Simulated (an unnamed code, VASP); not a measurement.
**Cross-check of GdZn between VASP and the unnamed code**

Aim: how closely do two programs agree when they are given the same cell, functional and k mesh? The cell comes out of the VASP series on this material, whose earlier steps may have relaxed, scaled or displaced it; both programs get it as it stands.

Main program and level: unnamed code; plane waves, with VASP 6.6.1 beside it; relaxation of cell and atoms at PBEsol and relaxation of cell and atoms at r2SCAN with rVV10.

**1. Set-up**

The structure is cubic, space group Pm-3m (No. 221). The conventional cell has a = 3.536 Å, b = 3.536 Å, c = 3.536 Å, α = 90.00°, β = 90.00°, γ = 90.00°. Gd has 8 Zn at 3.06 Å nearest. Zn has 8 Gd at 3.06 Å nearest. Farther neighbours are not listed.

**2. The unnamed code: relaxation of cell and atoms, PBEsol**

The unnamed code runs on its default PAW (the set named soft_2) files.

The relaxed volume is the usual yardstick between codes: its relative difference is about their pressure difference at one cell divided by the bulk modulus.

The input, input.yaml:

```yaml
crystal:
  lattice:
    - [3.5357627644, 0.0, 0.0]
    - [0.0, 3.5357627644, 0.0]
    - [0.0, 0.0, 3.5357627644]
  atoms:
    - { symbol: Gd, position: [0.0, 0.0, 0.0], spin: 7.0 }
    - { symbol: Zn, position: [0.5, 0.5, 0.5] }
hamiltonian:
  xc: pbesol
  pseudopotentials: { kind: paw }
magnetization:
  spin_polarized: true
kpoints:
  mp_grid: { grid: [12, 12, 12] }
scf:
  occupations: { method: methfessel_paxton, width: 0.15 }
relax:
  f_tol: 0.01
  max_steps: 60
  cell: { stress_tol: 0.05 }
output:
  forces: true
  stress: true
```

On the command line:

```sh
> dft run input.yaml --threads 4 --pin off --max-ram 9216MiB --backend cpu --events-out ev --progress --plain --runs-dir out
```

Numbers of over 12 decimals in the logs are rounded to 6 here.

The log of the run:

```text
Engine: dft, aarch64-unknown-linux-gnu
Pseudopotentials: kind: paw
Pseudopotential: Gd, paw, valence charge 18, recommended cutoff 420 eV (normal), Gd.paw
Pseudopotential: Zn, paw, valence charge 12, recommended cutoff 420 eV (normal), Zn.paw
Functional definition: PBEsol
  exchange = pbesol_x
  correlation = pbesol_c
Crystal: 2 atoms, lattice volume = 44.203 Å³
Basis set: ecut = 420 eV, 847 PW (Γ), exchange–correlation on 48×48×48 points (8 copies of the dense FFT grid, shifted against one another)
Bands: 23, of which v1, the nominal top of the filled ones, is band 15 counted from 1 (14 counted from 0)
Symmetry: 48 space group operations
Space group: Pm-3m (ITA 221), of the structure as read, at distance tolerance 3.5e-5 Å
Magnetic group: BNS 221.92 (UNI 1594), of the structure as read, at distance tolerance 3.5e-5 Å
k-points: 84 of 1728
Non-local potential: Gd, projectors of the file, l = 0: 3, l = 1: 2, l = 2: 2, l = 3: 3
Non-local potential: Zn, projectors of the file, l = 0: 2, l = 1: 2, l = 2: 3, l = 3: 1
PAW form: soft (Blöchl's): semilocal exchange-correlation on the pseudo side does not see the compensation charge
PAW frozen core: Gd, regenerated for the run's functional, and the local potential with it (the file was generated under x = pbe(κ = 0.804, μ = 0.219515), c = pbe(β = 0.066725))
PAW frozen core: Zn, regenerated for the run's functional, and the local potential with it (the file was generated under x = pbe(κ = 0.804, μ = 0.219515), c = pbe(β = 0.066725))
PAW one-centre angular grid: Gd, 590 points (default); XC on 64 Gauss nodes
PAW one-centre angular grid: Zn, 590 points (default); XC on 64 Gauss nodes
Initial density: superposition of atomic densities (chi_scale 0.1, normalization cell)
Starting moments: Σ|m| = 7 μB on 1 of 2 sites
Initial wavefunctions: pseudopotential atomic-orbital guess
Functional: x = pbesol(κ = 0.804, μ = 0.123457), c = pbesol(β = 0.046)
SCF iter   1: F=—  HF=-12509.656128 eV  |F-HF|=—  |Δ(HF+E_count)|=         —  Δρ=3.67e-2 (↑2.64e-2 ↓3.67e-2)  dr2=1.14e0  dr2_m=9.05e-2  M=7.132 μB ∫|m|=7.143 μB  β_m=0.30  ethr=3.10e-3  ⟨swp⟩=5.2  Hψ=17302  notcnv=0
Mixer restart at iter 1: flushing history
preconditioner: auto → Kerker (q_TF=auto, 2.558 Å⁻¹)  [metal: Δε(μ)=0.010 eV  Ē_g=10.008 eV  σ=0.150 eV  W_gap=0.04  n_scr=18 (ndim 8)  ℏωp=29.6 eV  f_vac=0.000  D(μ)=2.69/eV (n_scr^D=26)]
spin=Collinear: Kerker preconditioning applied to the charge; magnetization (m = ρ↑ − ρ↓) channel mixes plain (no charge-response kernel on spin).
SCF iter   2: F=—  HF=-12509.495986 eV  |F-HF|=—  |Δ(HF+E_count)|=   1.60e-1  Δρ=2.29e-2 (↑1.07e-2 ↓2.29e-2)  dr2=2.89e-1  dr2_m=6.50e-2  M=7.156 μB ∫|m|=7.170 μB  β_m=0.43  ethr=3.10e-3  ⟨swp⟩=2.0  Hψ=8304  notcnv=0  defer=41
SCF iter   3: F=—  HF=-12509.524612 eV  |F-HF|=—  |Δ(HF+E_count)|=   2.86e-2  Δρ=1.60e-2 (↑7.46e-3 ↓1.60e-2)  dr2=1.44e-1  dr2_m=3.16e-2  M=7.222 μB ∫|m|=7.236 μB  β_m=0.40  ethr=9.65e-4  ⟨swp⟩=2.3  Hψ=7088  notcnv=0  defer=55
SCF iter   4: F=—  HF=-12509.558718 eV  |F-HF|=—  |Δ(HF+E_count)|=   3.41e-2  Δρ=7.36e-3 (↑3.15e-3 ↓7.36e-3)  dr2=2.64e-2  dr2_m=6.24e-3  M=7.316 μB ∫|m|=7.331 μB  β_m=0.76  ethr=4.81e-4  ⟨swp⟩=2.1  Hψ=7134  notcnv=0  defer=57
SCF iter   5: F=—  HF=-12509.581810 eV  |F-HF|=—  |Δ(HF+E_count)|=   2.31e-2  Δρ=1.92e-3 (↑1.92e-3 ↓1.29e-3)  dr2=2.12e-3  dr2_m=2.85e-4  M=7.412 μB ∫|m|=7.424 μB  β_m=0.64  ethr=8.81e-5  ⟨swp⟩=2.0  Hψ=8942  notcnv=0  defer=75
SCF iter   6: F=—  HF=-12509.580101 eV  |F-HF|=—  |Δ(HF+E_count)|=   1.71e-3  Δρ=6.44e-4 (↑5.79e-4 ↓6.44e-4)  dr2=4.63e-4  dr2_m=3.93e-5  M=7.425 μB ∫|m|=7.437 μB  β_m=0.82  ethr=7.08e-6  ⟨swp⟩=2.0  Hψ=6256  notcnv=0  defer=63
SCF iter   7: F=—  HF=-12509.580261 eV  |F-HF|=—  |Δ(HF+E_count)|=   1.60e-4  Δρ=3.32e-4 (↑3.32e-4 ↓2.89e-4)  dr2=7.99e-5  dr2_m=4.06e-6  M=7.431 μB ∫|m|=7.443 μB  β_m=0.91  ethr=1.54e-6  ⟨swp⟩=2.0  Hψ=6052  notcnv=0  defer=72
SCF iter   8: F=—  HF=-12509.569506 eV  |F-HF|=—  |Δ(HF+E_count)|=         —  Δρ=6.83e-4 (↑2.30e-4 ↓6.83e-4)  dr2=1.72e-4  dr2_m=5.78e-5  M=7.445 μB ∫|m|=7.456 μB  β_m=0.91  ethr=2.66e-7  ⟨swp⟩=2.4  Hψ=5756  notcnv=0  defer=71
Mixer restart at iter 8: flushing history
iteration 8: the input's own smearing fills from here on; a Gaussian of 0.15 eV has filled iterations ahead of it
[...]
SCF iter  12: F=—  HF=-12509.569483 eV  |F-HF|=—  |Δ(HF+E_count)|=   5.76e-7  S|Δr|=    0.00e0  Δρ=2.00e-5 (↑1.76e-5 ↓2.00e-5)  dr2=4.74e-7  dr2_m=2.10e-8  M=7.447 μB ∫|m|=7.457 μB  β_m=0.76  ethr=8.56e-9  ⟨swp⟩=2.4  Hψ=5584  notcnv=0  defer=71
SCF iter  13: F=-12509.569483 eV  HF=-12509.569483 eV  |F-HF|=1.07e-8  |Δ(HF+E_count)|=   8.42e-8  S|Δr|=    0.00e0  Δρ=5.50e-6 (↑4.73e-6 ↓5.50e-6)  dr2=4.79e-8  dr2_m=1.38e-9  M=7.447 μB ∫|m|=7.457 μB  ethr=3.33e-10  ⟨swp⟩=3.2  Hψ=14770  notcnv=0
SCF 1 converged in 13 iterations: F = -12509.569483 eV  dr2 = 4.79e-8
  greatest PAW one-centre occupation: 0.999 electrons in one spin orbital (limit 2), on the Gd atom at site 0 (counted from 0), in its partial waves of l = 0
relax step   1: F+E_penalty+E_count = -12509.56948332 eV  Δ(F+E_penalty+E_count) = +0.000e0 eV  max|allowed force component| = 3.787e-29 eV/Å  Δτ_max = 0.0000 Å  P = +0.012 GPa  Ω = 44.203 Å³  (13 SCF iters, dr2 threshold 1.00e-7 eV, accepted)
Initial density: handed on by an earlier stage of this run
Starting moments: Σ|m| = 7 μB on 1 of 2 sites; this step starts from the density that it was given
Initial wavefunctions: pseudopotential atomic-orbital guess (no wavefunctions were taken with the density)
iter 1 solved again at ethr=8.28e-9 eV; its pass at ethr=3.10e-3 eV (dr2=2.48e-6 eV) is discarded
SCF iter   1: F=—  HF=-12509.569483 eV  |F-HF|=—  |Δ(HF+E_count)|=         —  Δρ=5.55e-6 (↑4.73e-6 ↓5.55e-6)  dr2=4.86e-8  dr2_m=1.32e-9  M=7.447 μB ∫|m|=7.457 μB  β_m=0.30  ethr=8.28e-9  ⟨swp⟩=3.9  Hψ=30027  notcnv=0
preconditioner: auto → Kerker (q_TF=auto, 2.558 Å⁻¹)  [metal: Δε(μ)=0.007 eV  Ē_g=10.726 eV  σ=0.150 eV  W_gap=0.04  n_scr=18 (ndim 8)  ℏωp=29.6 eV  f_vac=0.000  D(μ)=2.04/eV (n_scr^D=18)]
spin=Collinear: Kerker preconditioning applied to the charge; magnetization (m = ρ↑ − ρ↓) channel mixes plain (no charge-response kernel on spin).
SCF iter   2: F=—  HF=-12509.569483 eV  |F-HF|=—  |Δ(HF+E_count)|=  2.27e-10  S|Δr|=    0.00e0  Δρ=4.83e-6 (↑3.62e-6 ↓4.83e-6)  dr2=2.91e-8  dr2_m=1.69e-9  M=7.447 μB ∫|m|=7.457 μB  β_m=0.54  ethr=1.62e-10  ⟨swp⟩=1.8  Hψ=4838  notcnv=0
SCF iter   3: F=—  HF=-12509.569483 eV  |F-HF|=—  |Δ(HF+E_count)|=   4.67e-9  S|Δr|=    0.00e0  Δρ=2.69e-6 (↑2.19e-6 ↓2.69e-6)  dr2=1.16e-8  dr2_m=2.67e-10  M=7.447 μB ∫|m|=7.457 μB  β_m=0.65  ethr=9.71e-11  ⟨swp⟩=1.5  Hψ=4424  notcnv=0
SCF iter   4: F=—  HF=-12509.569483 eV  |F-HF|=—  |Δ(HF+E_count)|=   1.44e-9  S|Δr|=    0.00e0  Δρ=6.72e-7 (↑6.72e-7 ↓5.91e-7)  dr2=4.45e-10  dr2_m=2.24e-11  M=7.447 μB ∫|m|=7.457 μB  β_m=0.55  ethr=3.86e-11  ⟨swp⟩=2.4  Hψ=5294  notcnv=0
SCF iter   5: F=—  HF=-12509.569483 eV  |F-HF|=—  |Δ(HF+E_count)|=  1.29e-10  S|Δr|=    0.00e0  Δρ=3.01e-7 (↑3.01e-7 ↓2.61e-7)  dr2=1.73e-11  dr2_m=2.53e-11  M=7.447 μB ∫|m|=7.457 μB  β_m=0.67  ethr=1.00e-12  ⟨swp⟩=5.2  Hψ=19938  notcnv=0
SCF iter   6: F=—  HF=-12509.569483 eV  |F-HF|=—  |Δ(HF+E_count)|=  6.18e-11  S|Δr|=    0.00e0  Δρ=2.39e-7 (↑1.44e-7 ↓2.39e-7)  dr2=1.45e-11  dr2_m=8.58e-12  M=7.447 μB ∫|m|=7.457 μB  β_m=0.84  ethr=1.00e-12  ⟨swp⟩=6.1  Hψ=16074  notcnv=0
SCF iter   7: F=-12509.569483 eV  HF=-12509.569483 eV  |F-HF|=5.46e-12  |Δ(HF+E_count)|=  3.27e-11  S|Δr|=    0.00e0  Δρ=1.12e-7 (↑4.79e-8 ↓1.12e-7)  dr2=4.95e-12  dr2_m=1.29e-12  M=7.447 μB ∫|m|=7.457 μB  ethr=1.00e-12  ⟨swp⟩=5.7  Hψ=15301  notcnv=0
SCF 2 converged in 7 iterations: F = -12509.569483 eV  dr2 = 4.95e-12
relax step   2: F+E_penalty+E_count = -12509.56948334 eV  Δ(F+E_penalty+E_count) = -1.743e-8 eV  max|allowed force component| = 9.256e-29 eV/Å  Δτ_max = 0.0000 Å  P = +0.012 GPa  Ω = 44.203 Å³  stress off target by 1.22e-2 GPa  SCF on the basis re-selected at this cell (its energy is not comparable with the rows above)  (7 SCF iters)
basis re-selected at this cell: Δ(F+E_penalty+E_count) = -1.743e-8 eV, ΔP = +0.000 GPa vs the last step (what re-selecting the basis moved, of the pressure what is left beyond the Pulay correction that the steps carried, after the strain that the cell walked since its last selection, with what the two solves' SCF thresholds leave and, on support functions, any second-order correction that the steps lacked; it is no m [...]
SCF converged after 7 iterations
Stability not checked: this state was not tested for a lower state beside it, because cold or Methfessel-Paxton smearing, or corrected tetrahedra, fill the levels in a way that the test cannot read (fill_not_monotonic; see scf.lower_state_search)
Magnetization: 7.4466 μB (18.7233 up, 11.2767 down)
Absolute magnetization: 7.4580 μB (∫|ρ↑−ρ↓|, with the PAW one-centre terms)
Spin contamination: 0.0201 ħ² per cell (⟨S²⟩ above its minimum at these occupations)
Per-site moments (μB) at R_I (Å): [(7.121804, 1.263100), (0.027650, 1.263100)]
Free energy (F): -12509.569483 eV
Harris-Foulkes:  -12509.569483 eV  (|F-HF|=5.46e-12)
Internal energy: -12509.568283 eV  (E = F + TS)
E sigma→0 (E₀):  -12509.569183 eV
Entropy (-TS):   -0.001200 eV (-0.600 meV/atom)
Fermi energy:    12.764397 eV
Step filling:    the computed levels leave a gap of 0.0147 eV = 0.1 smearing widths at the electron count; against every level under it full and every level over it empty, smearing changes F+E_penalty+E_count by -0.874 meV and its σ→0 estimate by -0.574 meV
--- Per-component energies (eV) ---
  E_band       = 56.469366
  E_kinetic    = 536.017217
  E_local      = -3495.175826  (includes V_loc(G=0)·N_el)
  E_nonlocal   = 902.318072
  E_hartree    = 1456.870407
  E_xc         = -368.724497
  E_vxc        = -306.639097  (∫ρ·V_xc dr)
  E_paw        = -8132.996046  (= ΣΔE_a)
  E_vpaw       = -493.791324  (= ΣTr[D̂ρ^β])
  E_aug_tail   = -0.000372  (compensation charges beyond the density's cutoff)
  E_ewald      = -3409.335763
  E_core_change = 1.458526  (= ΣΔE_core)
  E_smearing   = -0.001200  (= −TS)
  E_closure    = 0.000000  (closes the sum)
  Σ components = -12509.569483   (vs F -12509.569483, Δ=0.00e0)
--- Forces (eV/Å), atoms counted from 1 ---
  atom   1  Gd    -0.00000000     0.00000000     0.00000000
  atom   2  Zn     0.00000000    -0.00000000    -0.00000000
  max |Σ_I F_I| component: 1.68e-28 eV/Å
--- Stress (GPa, compression-positive) ---
        0.012156       0.000000       0.000000
        0.000000       0.012156       0.000000
        0.000000       0.000000       0.012156
  P = ⅓ Tr σ = 0.0122 GPa (0.122 kbar)
--- Relaxed structure (1 steps of the walk, 1 accepted, 1 SCFs on fresh bases) ---
  F+E_penalty+E_count = -12509.56948334 eV   max|allowed force component| = 9.256e-29 eV/Å   (the final SCF, on the basis selected at the relaxed cell)
  cell:  # Å, volume = 44.2028 Å³
    - [3.5357627644, 0.0, 0.0]
    - [0.0, 3.5357627644, 0.0]
    - [0.0, 0.0, 3.5357627644]
  atoms:
    - { symbol: Gd, position: [0.0, 0.0, 0.0] }
    - { symbol: Zn, position: [0.500000, 0.500000, 0.500000] }
```

It took 6.4 s on 4 threads of Arm Neoverse V1, shared host; peak memory 0.46 GiB; 23 s of CPU time.

(Continued in part 2 of 2.)

[Lines on the potential files, build, host, timing and source positions are cut from VASP's logs without a mark.]

[Logs are printed without paths, hosts, clocks, repeated set-up lines and the standing remarks that a program may print on its own settings, such as how far it seeks lower states.]

[Hosts, paths, dates, database ids (printed as entryN), source tags and the programs' standing remarks are cut or masked in the printed files.]
